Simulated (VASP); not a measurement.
# CuSn (Fm-3m) in VASP: further runs

Runs on CuSn. Level: PBE. Tasks: single point, relaxation of cell and atoms.

Program: VASP 6.6.1. These are calculated values, not measurements. Logs are shortened: lines on timing, memory, paths and dates and some standing lists are left out, and cuts for length are marked.

## (1) The cell of the first run

It takes space group Fm-3m (No. 225, cubic). The conventional cell has a = 5.462 Å, b = 5.462 Å, c = 5.462 Å, α = 90.00°, β = 90.00°, γ = 90.00°. Cu (site symmetry m-3m) has 6 Sn at 2.73 Å within 3.6 Å. Within 3.6 Å of Sn (site symmetry m-3m) lie 6 Cu at 2.73 Å.

The cell was built from a structure type or drawn by symmetry, and may not be a known phase.

## (2) Single point, PBE

The input, INCAR:

```
PREC     = Accurate       # precision mode
ENCUT    = 600            # plane-wave cutoff, eV
EDIFF    = 1E-6           # SCF threshold, eV
ISMEAR   = 0              # smearing method
SIGMA    = 0.1            # smearing width, eV
LREAL    = False          # projectors in reciprocal space
LASPH    = True           # aspherical terms in the spheres
NELM     = 120            # most SCF steps
ALGO     = Normal         # electronic algorithm
ISIF     = 2              # what is computed and relaxed
LWAVE    = False          # write WAVECAR
LCHARG   = False          # write CHGCAR
GGA      = PE             # functional
NBANDS   = 20             # bands
GGA_COMPAT= False
```

The input, KPOINTS:

```
regular mesh
0
Gamma
  6 6 6
```

The input, POSCAR:

```
CuSn
1.0
    0.0000000000      2.7310788500      2.7310788500
    2.7310788500      0.0000000000      2.7310788500
    2.7310788500      2.7310788500      0.0000000000
Cu Sn
1 1
Direct
    0.5000000000      0.5000000000      0.5000000000
    0.0000000000      0.0000000000      0.0000000000
```

Potentials or basis: VASP PAW PBE potentials, release 64 (Cu, Sn_d).

Launch:

```console
cat potpaw_PBE.64/Cu/POTCAR potpaw_PBE.64/Sn_d/POTCAR > POTCAR
mpirun -np 1 vasp_std > vasp.out
```

OUTCAR:

```text
PREC = Accurate
   ENCUT = 600
   EDIFF = 1E-6
   ISMEAR = 0
   LREAL = False
   LASPH = True
   NELM = 120
   ISIF = 2
   GGA = PE

 ion  position               nearest neighbor table
   1  0.500  0.500  0.500-   2 2.73   2 2.73   2 2.73   2 2.73   2 2.73   2 2.73
   2  0.000  0.000  0.000-   1 2.73   1 2.73   1 2.73   1 2.73   1 2.73   1 2.73

  LATTYP: Found a face centered cubic cell.
 ALAT       =     5.4621577000

  Lattice vectors:

 A1 = (   0.0000000000,   2.7310788500,   2.7310788500)
 A2 = (   2.7310788500,   0.0000000000,   2.7310788500)
 A3 = (   2.7310788500,   2.7310788500,   0.0000000000)

Analysis of symmetry for initial positions (statically):
=====================================================================
 Subroutine PRICEL returns:
 Original cell was already a primitive cell.

 Routine SETGRP: Setting up the symmetry group for a
 face centered cubic supercell.

 Subroutine GETGRP returns: Found 48 space group operations
 (whereof 48 operations were pure point group operations)
 out of a pool of 48 trial point group operations.

The static configuration has the point symmetry O_h .

Analysis of symmetry for dynamics (positions and initial velocities):
=====================================================================
 Subroutine PRICEL returns:
 Original cell was already a primitive cell.

 Routine SETGRP: Setting up the symmetry group for a
 face centered cubic supercell.

 Subroutine GETGRP returns: Found 48 space group operations
 (whereof 48 operations were pure point group operations)
 out of a pool of 48 trial point group operations.

The dynamic configuration has the point symmetry O_h .

 Subroutine INISYM returns: Found 48 space group operations
 (whereof 48 operations are pure point group operations),
 and found     1 'primitive' translations

----------------------------------------------------------------------------------------

                                     Primitive cell

  volume of cell :      40.7411

  direct lattice vectors                    reciprocal lattice vectors
     0.000000000  2.731078850  2.731078850    -0.183077834  0.183077834  0.183077834
     2.731078850  0.000000000  2.731078850     0.183077834 -0.183077834  0.183077834
     2.731078850  2.731078850  0.000000000     0.183077834  0.183077834 -0.183077834

  length of vectors
     3.862328750  3.862328750  3.862328750     0.317100110  0.317100110  0.317100110

  position of ions in fractional coordinates (direct lattice)
     0.500000000  0.500000000  0.500000000
     0.000000000  0.000000000  0.000000000

  ion indices of the primitive-cell ions
   primitive index   ion index
                 1           1
                 2           2

----------------------------------------------------------------------------------------

 KPOINTS: regular mesh

Automatic generation of k-mesh.
 Grid dimensions read from file:
 generate k-points for:    6    6    6

 Generating k-lattice:

  Cartesian coordinates                     Fractional coordinates (reciprocal lattice)
    -0.030512972  0.030512972  0.030512972     0.166666667  0.000000000  0.000000000
     0.030512972 -0.030512972  0.030512972     0.000000000  0.166666667  0.000000000
     0.030512972  0.030512972 -0.030512972     0.000000000  0.000000000  0.166666667

  Length of vectors
     0.052850018  0.052850018  0.052850018

  Shift w.r.t. Gamma in fractional coordinates (k-lattice)
     0.000000000  0.000000000  0.000000000

 Subroutine IBZKPT returns following result:
 ===========================================

 Found     16 irreducible k-points:

 Following reciprocal coordinates:
            Coordinates               Weight
  0.000000  0.000000  0.000000      1.000000
  0.166667  0.000000  0.000000      8.000000
  0.333333  0.000000  0.000000      8.000000
  0.500000  0.000000  0.000000      4.000000
  0.166667  0.166667  0.000000      6.000000
  0.333333  0.166667  0.000000     24.000000
[... 8 lines left out ...]
 -0.333333  0.333333  0.166667     24.000000
 -0.333333  0.500000  0.166667     12.000000
   k-points           NKPTS =     16   k-points in BZ     NKDIM =     16   number of bands    NBANDS=     20
   number of dos      NEDOS =    301   number of ions     NIONS =      2
   total plane-waves  NPLWV =  32768
   dimension x,y,z NGX =    32 NGY =   32 NGZ =   32
   dimension x,y,z NGXF=    64 NGYF=   64 NGZF=   64
   ions per type =               1   1
   NGX,Y,Z   is equivalent  to a cutoff of  13.77, 13.77, 13.77 a.u.
   NGXF,Y,Z  is equivalent  to a cutoff of  27.55, 27.55, 27.55 a.u.
 SYSTEM =  unknown system
   PREC   = accura    normal or accurate (medium, high low for compatibility)
   ISTART =      0    job   : 0-new  1-cont  2-samecut
   ICHARG =      2    charge: 1-file 2-atom 10-const
   ISPIN  =      1    spin polarized calculation?
   LNONCOLLINEAR =      F non collinear calculations
   LSORBIT =      F    spin-orbit coupling
   LASPH  =      T    aspherical Exc in radial PAW
   ENCUT  =  600.0 eV  44.10 Ry    6.64 a.u.   7.71  7.71  7.71*2*pi/ulx,y,z
   NELM   =    120;   NELMIN=  2; NELMDL= -5     # of ELM steps
   EDIFF  = 0.1E-05   stopping-criterion for ELM
   LREAL  =      F    real-space projection
   EDIFFG = 0.1E-04   stopping-criterion for IOM
   NSW    =      0    number of steps for IOM
   IBRION =     -1    ionic relax: 0-MD 1-quasi-New 2-CG
   NFREE  =      0    steps in history (QN), initial steepest desc. (CG)
   ISIF   =      2    stress and relaxation
   ISYM   =      2    0-nonsym 1-usesym 2-fastsym
   POTIM  = 0.5000    time-step for ionic-motion
   TEBEG  =    0.0;   TEEND  =   0.0 temperature during run
   PSTRESS=    0.0 pullay stress
   NELECT =      25.0000    total number of electrons
   NUPDOWN=      -1.0000    fix difference up-down
   EMIN   =  10.00;   EMAX   =-10.00  energy-range for DOS
   EFERMI =   0.00;   METHOD = LEGACY
   ISMEAR =     0;   SIGMA  =   0.10  broadening in eV -4-tet -1-fermi 0-gaus
   EFERMI_NEDOS =   21; number of points for ismear=-14 and -15
   IALGO  =     38    algorithm
   IMIX   =      4    mixing-type and parameters
     AMIX     =   0.40;   BMIX     =  1.00
     AMIX_MAG =   1.60;   BMIX_MAG =  1.00
  volume/ion in A,a.u.               =      20.37       137.47
[... 48 lines left out ...]
      2     -14.0225      2.00000
      3     -13.9977      2.00000
      4     -13.9915      2.00000
      5     -13.9915      2.00000
      6      -2.6240      2.00000
[... 12 lines left out ...]
     19      16.6813      0.00000
     20      17.3734      0.00000

 k-point     3 :       0.3333    0.0000    0.0000
  band No.  band energies     occupation
      1     -14.0248      2.00000
      2     -14.0248      2.00000
      3     -13.9942      2.00000
      4     -13.9724      2.00000
      5     -13.9724      2.00000
      6      -1.3977      2.00000
[... 12 lines left out ...]
     19      19.5496      0.00000
     20      19.5526      0.00000

 k-point     4 :       0.5000    0.0000    0.0000
  band No.  band energies     occupation
      1     -14.0264      2.00000
      2     -14.0264      2.00000
      3     -13.9926      2.00000
      4     -13.9623      2.00000
      5     -13.9623      2.00000
      6      -0.0420      2.00000
[... 12 lines left out ...]
     19      22.5559      0.00000
     20      22.5560      0.00000

 k-point     5 :       0.1667    0.1667    0.0000
  band No.  band energies     occupation
      1     -14.0264      2.00000
      2     -14.0171      2.00000
      3     -14.0052      2.00000
      4     -13.9862      2.00000
      5     -13.9862      2.00000
      6      -2.4871      2.00000
[... 12 lines left out ...]
     19      17.7893      0.00000
     20      18.9267      0.00000

 k-point     6 :       0.3333    0.1667    0.0000
  band No.  band energies     occupation
      1     -14.0302      2.00000
      2     -14.0158      2.00000
      3     -14.0031      2.00000
      4     -13.9742      2.00000
      5     -13.9696      2.00000
      6      -1.5422      2.00000
[... 12 lines left out ...]
     19      18.1672      0.00000
     20      20.8406      0.00000

 k-point     7 :       0.5000    0.1667    0.0000
  band No.  band energies     occupation
      1     -14.0317      2.00000
      2     -14.0184      2.00000
      3     -13.9910      2.00000
      4     -13.9687      2.00000
      5     -13.9598      2.00000
      6      -0.0751      2.00000
[... 12 lines left out ...]
     19      18.4446      0.00000
     20      22.2676      0.00000

 k-point     8 :      -0.3333    0.1667    0.0000
  band No.  band energies     occupation
      1     -14.0285      2.00000
      2     -14.0201      2.00000
      3     -13.9879      2.00000
      4     -13.9689      2.00000
      5     -13.9689      2.00000
      6      -0.5462      2.00000
[... 12 lines left out ...]
     19      18.9463      0.00000
     20      19.0341      0.00000

 k-point     9 :      -0.1667    0.1667    0.0000
  band No.  band energies     occupation
      1     -14.0234      2.00000
      2     -14.0218      2.00000
      3     -13.9955      2.00000
      4     -13.9852      2.00000
      5     -13.9765      2.00000
      6      -1.9357      2.00000
[... 12 lines left out ...]
     19      17.2657      0.00000
     20      18.8503      0.00000

 k-point    10 :       0.3333    0.3333    0.0000
  band No.  band energies     occupation
      1     -14.0416      2.00000
      2     -14.0163      2.00000
      3     -14.0058      2.00000
      4     -13.9595      2.00000
      5     -13.9595      2.00000
      6      -0.9444      2.00000
[... 12 lines left out ...]
     19      21.9014      0.00000
     20      21.9525      0.00000

 k-point    11 :       0.5000    0.3333    0.0000
  band No.  band energies     occupation
      1     -14.0450      2.00000
      2     -14.0106      2.00000
      3     -14.0051      2.00000
      4     -13.9558      2.00000
      5     -13.9519      2.00000
      6       0.1301      2.00000
[... 12 lines left out ...]
     19      22.3766      0.00000
     20      22.3801      0.00000

 k-point    12 :      -0.3333    0.3333    0.0000
  band No.  band energies     occupation
      1     -14.0382      2.00000
      2     -14.0105      2.00000
      3     -13.9882      2.00000
      4     -13.9690      2.00000
      5     -13.9585      2.00000
      6       0.4778      2.00000
[... 12 lines left out ...]
     19      18.9699      0.00000
     20      19.6955      0.00000

 k-point    13 :       0.5000    0.5000    0.0000
  band No.  band energies     occupation
      1     -14.0532      2.00000
      2     -14.0219      2.00000
      3     -14.0001      2.00000
      4     -13.9463      2.00000
      5     -13.9463      2.00000
      6       0.3675      2.00000
[... 12 lines left out ...]
     19      22.9885      0.00000
     20      23.3598      0.00000

 k-point    14 :       0.5000    0.3333    0.1667
  band No.  band energies     occupation
      1     -14.0348      2.00000
      2     -14.0126      2.00000
      3     -13.9995      2.00000
      4     -13.9668      2.00000
      5     -13.9602      2.00000
      6      -0.4590      2.00000
[... 12 lines left out ...]
     19      20.2999      0.00000
     20      21.2420      0.00000

 k-point    15 :      -0.3333    0.3333    0.1667
  band No.  band energies     occupation
      1     -14.0365      2.00000
      2     -14.0122      2.00000
      3     -13.9841      2.00000
      4     -13.9788      2.00000
      5     -13.9530      2.00000
      6       0.4881      2.00000
[... 12 lines left out ...]
     19      20.2076      0.00000
     20      20.9413      0.00000

 k-point    16 :      -0.3333    0.5000    0.1667
  band No.  band energies     occupation
      1     -14.0437      2.00000
      2     -14.0056      2.00000
      3     -14.0030      2.00000
      4     -13.9652      2.00000
      5     -13.9463      2.00000
      6       0.6156      2.00000
[... 12 lines left out ...]
     19      22.2570      0.00000
     20      23.5522      0.00000

------------------------ aborting loop because EDIFF is reached ----------------------------------------

  FORCE on cell =-STRESS in cart. coord.  units (eV):
  Direction    XX          YY          ZZ          XY          YZ          ZX
  --------------------------------------------------------------------------------------
  -------------------------------------------------------------------------------------
  Total       -0.0899331     -0.0899331     -0.0899331     -0.0000000     -0.0000000      0.0000000
  in kB       -3.5366942     -3.5366942     -3.5366942     -0.0000000     -0.0000000      0.0000000
  external PRESSURE =      -3.5366942 kB  Pullay stress =       0.0000000 kB

 VOLUME and BASIS-vectors are now :
 -----------------------------------------------------------------------------
  energy-cutoff  :      600.00
  volume of cell :       40.74
      direct lattice vectors                 reciprocal lattice vectors
     0.000000000  2.731078850  2.731078850    -0.183077834  0.183077834  0.183077834
     2.731078850  0.000000000  2.731078850     0.183077834 -0.183077834  0.183077834
     2.731078850  2.731078850  0.000000000     0.183077834  0.183077834 -0.183077834

 POSITION                                       TOTAL-FORCE (eV/Angst)
 -----------------------------------------------------------------------------------
      2.73108      2.73108      2.73108         0.000000      0.000000      0.000000
      0.00000      0.00000      0.00000        -0.000000     -0.000000     -0.000000
 -----------------------------------------------------------------------------------
    total drift:                                0.000000     -0.000000      0.000000

  FREE ENERGIE OF THE ION-ELECTRON SYSTEM (eV)
  ---------------------------------------------------
  free  energy   TOTEN  =        -7.2259181294 eV

  energy  without entropy=       -7.2194865398  energy(sigma->0) =       -7.22270233
```

Run time: 10 s. Hardware: 1 thread of Intel Xeon 6975P-C (Granite Rapids), shared host; peak memory 0.17 GiB.

What came out:

```yaml
Free_energy: -7.2259 eV
Pressure: -0.4 GPa
Band_gap_on_the_k_mesh: zero (an odd number of electrons rules out a gap without spin polarisation)
```

Caveat: spin-orbit coupling is left out, which moves the levels of the heavy elements.

## (3) Single point, PBE

This run uses another cell than the first one, of 20.25 Å³/atom.

The input, INCAR:

```
SYSTEM = CuSn
  ALGO = Normal
  EDIFF = 1E-6
  ENCUT = 600
  GGA = PE
  GGA_COMPAT = .FALSE.
  ISIF = 2
  ISMEAR = 0
  LASPH = .TRUE.
  LCHARG = .TRUE.
  LELF = .TRUE.
  LREAL = .FALSE.
  LVHAR = .TRUE.
  LWAVE = .FALSE.
  NBANDS = 20
  NELM = 120
  PREC = Accurate
  SIGMA = 0.1
```

The input, KPOINTS:

```
k-points
0
G
  18 18 18
  0 0 0
```

The input, POSCAR:

```
CuSn
1.0
    0.0000000000      2.7254759433      2.7254759433
    2.7254759433      0.0000000000      2.7254759433
    2.7254759433      2.7254759433      0.0000000000
Cu Sn
1 1
Direct
    0.5000000000      0.5000000000      0.5000000000
    0.0000000000      0.0000000000      0.0000000000
```

Potentials or basis: VASP PAW PBE potentials, release 64 (Cu, Sn_d).

Launch:

```console
cat potpaw_PBE.64/Cu/POTCAR potpaw_PBE.64/Sn_d/POTCAR > POTCAR
mpirun -np 1 vasp_std > vasp.out
```

It took 94 s on 1 thread of Intel Xeon 6975P-C (Granite Rapids), shared host; peak memory 0.33 GiB.

It converged, with:

```
Free energy            : -7.1842 eV
Pressure               : 0.1 GPa
Band gap on the k mesh : zero (an odd number of electrons rules out a gap without spin polarisation)
```

Levels at points of the mesh, in eV from the Fermi level:
```csv
k point,band 8,band 9,band 10,band 11,band 12,band 13,band 14,band 15,band 16,band 17
"(0.00, 0.00, 0.00)",-3.08,-3.08,-3.05,-3.05,3.32,3.32,3.32,7.16,8.95,9.21
"(0.50, 0.00, 0.00)",-3.51,-3.51,-2.89,-2.89,-2.61,4.03,4.03,5.60,5.60,5.94
"(0.50, 0.50, 0.00)",-3.32,-2.95,-2.81,-2.81,-2.15,-0.24,-0.24,1.31,5.20,14.24
```

Caveat: spin-orbit coupling is left out, which moves the levels of the heavy elements.

## (4) Relaxation of cell and atoms, PBE

The input, INCAR:

```
SYSTEM = CuSn
  PREC = Accurate
  ENCUT = 600
  EDIFF = 1E-7
  ISMEAR = 0
  SIGMA = 0.1
  LREAL = .FALSE.
  LASPH = .TRUE.
  NELM = 120
  ALGO = Normal
  ISIF = 3
  LWAVE = .FALSE.
  LCHARG = .FALSE.
  GGA = PE
  IBRION = 2
  NSW = 100
  EDIFFG = -0.01
  GGA_COMPAT = .FALSE.
  NELMIN = 4
```

The input, KPOINTS:

```
Automatic mesh
0
G
  18 18 18
  0 0 0
```

The input, POSCAR:

```
CuSn
1.0
    0.0000000000      2.7310788500      2.7310788500
    2.7310788500      0.0000000000      2.7310788500
    2.7310788500      2.7310788500      0.0000000000
Cu Sn
1 1
Direct
    0.5000000000      0.5000000000      0.5000000000
    0.0000000000      0.0000000000      0.0000000000
```

Launch:

```console
cat potpaw_PBE.64/Cu/POTCAR potpaw_PBE.64/Sn_d/POTCAR > POTCAR
mpirun -np 1 vasp_std > vasp.out
```

Run time: 2.5 min. Hardware: 1 thread of Intel Xeon 6975P-C (Granite Rapids), shared host; peak memory 0.31 GiB.

It converged, with:

```
Free energy                           : -7.1843 eV
Relaxed volume                        : 20.28 Å³/atom
Relaxed cell                          : a = 3.856 Å, b = 3.856 Å, c = 3.856 Å, α = 60.00°, β = 60.00°, γ = 60.00°
Space group after relaxing (to 0.1 Å) : Fm-3m (No. 225)
Energy gained by relaxing             : 0.1 meV/atom
Ionic steps                           : 2
Pressure after relaxing               : 0.1 GPa
Band gap on the k mesh                : zero (an odd number of electrons rules out a gap without spin polarisation)
```

Step by step:
```tsv
step	energy change (eV)	largest force (eV/Å)	pressure (GPa)	volume (Å³)
1	0.0000	0.0000	-0.25	40.74
2	-0.0001	0.0000	0.06	40.55
```

Final structure:
```xyz
2
Lattice="0.0000 2.7268 2.7268 2.7268 0.0000 2.7268 2.7268 2.7268 0.0000" Properties=species:S:1:pos:R:3 pbc="T T T"
Cu    2.7268    2.7268    2.7268
Sn    5.4536    2.7268    2.7268
```

Levels at points of the mesh, in eV from the Fermi level:
```tsv
k point	band 9	band 10	band 11	band 12	band 13	band 14	band 15	band 16
(0.00, 0.00, 0.00)	-3.07	-3.04	-3.04	3.31	3.31	3.31	7.14	8.95
(0.50, 0.00, 0.00)	-3.50	-2.89	-2.89	-2.61	4.02	4.02	5.60	5.60
(0.50, 0.50, 0.00)	-2.95	-2.80	-2.80	-2.15	-0.24	-0.24	1.31	5.20
```

Caveat: spin-orbit coupling is left out, which moves the levels of the heavy elements.

## (5) The runs side by side

```tsv
task	cell	k mesh	gap on the mesh (eV)	pressure (GPa)
single point	a = 3.862 Å, angles 60.0°, 2 atoms	6 × 6 × 6	none	-0.4
single point	a = 3.854 Å, angles 60.0°, 2 atoms	18 × 18 × 18	none	0.1
relaxation of cell and atoms	relaxed from a = 3.862 Å, angles 60.0°, 2 atoms	18 × 18 × 18	none	0.1
```

Alike in all rows: level PBE; potentials or basis VASP PAW PBE potentials, release 64 (Cu, Sn_d); no spin polarisation; cutoff (eV) 600; smearing gaussian 0.1 eV.

Caveats: spin-orbit coupling is left out, which moves the levels of the heavy elements.

Absolute energies hang on the potentials; compare differences alone.
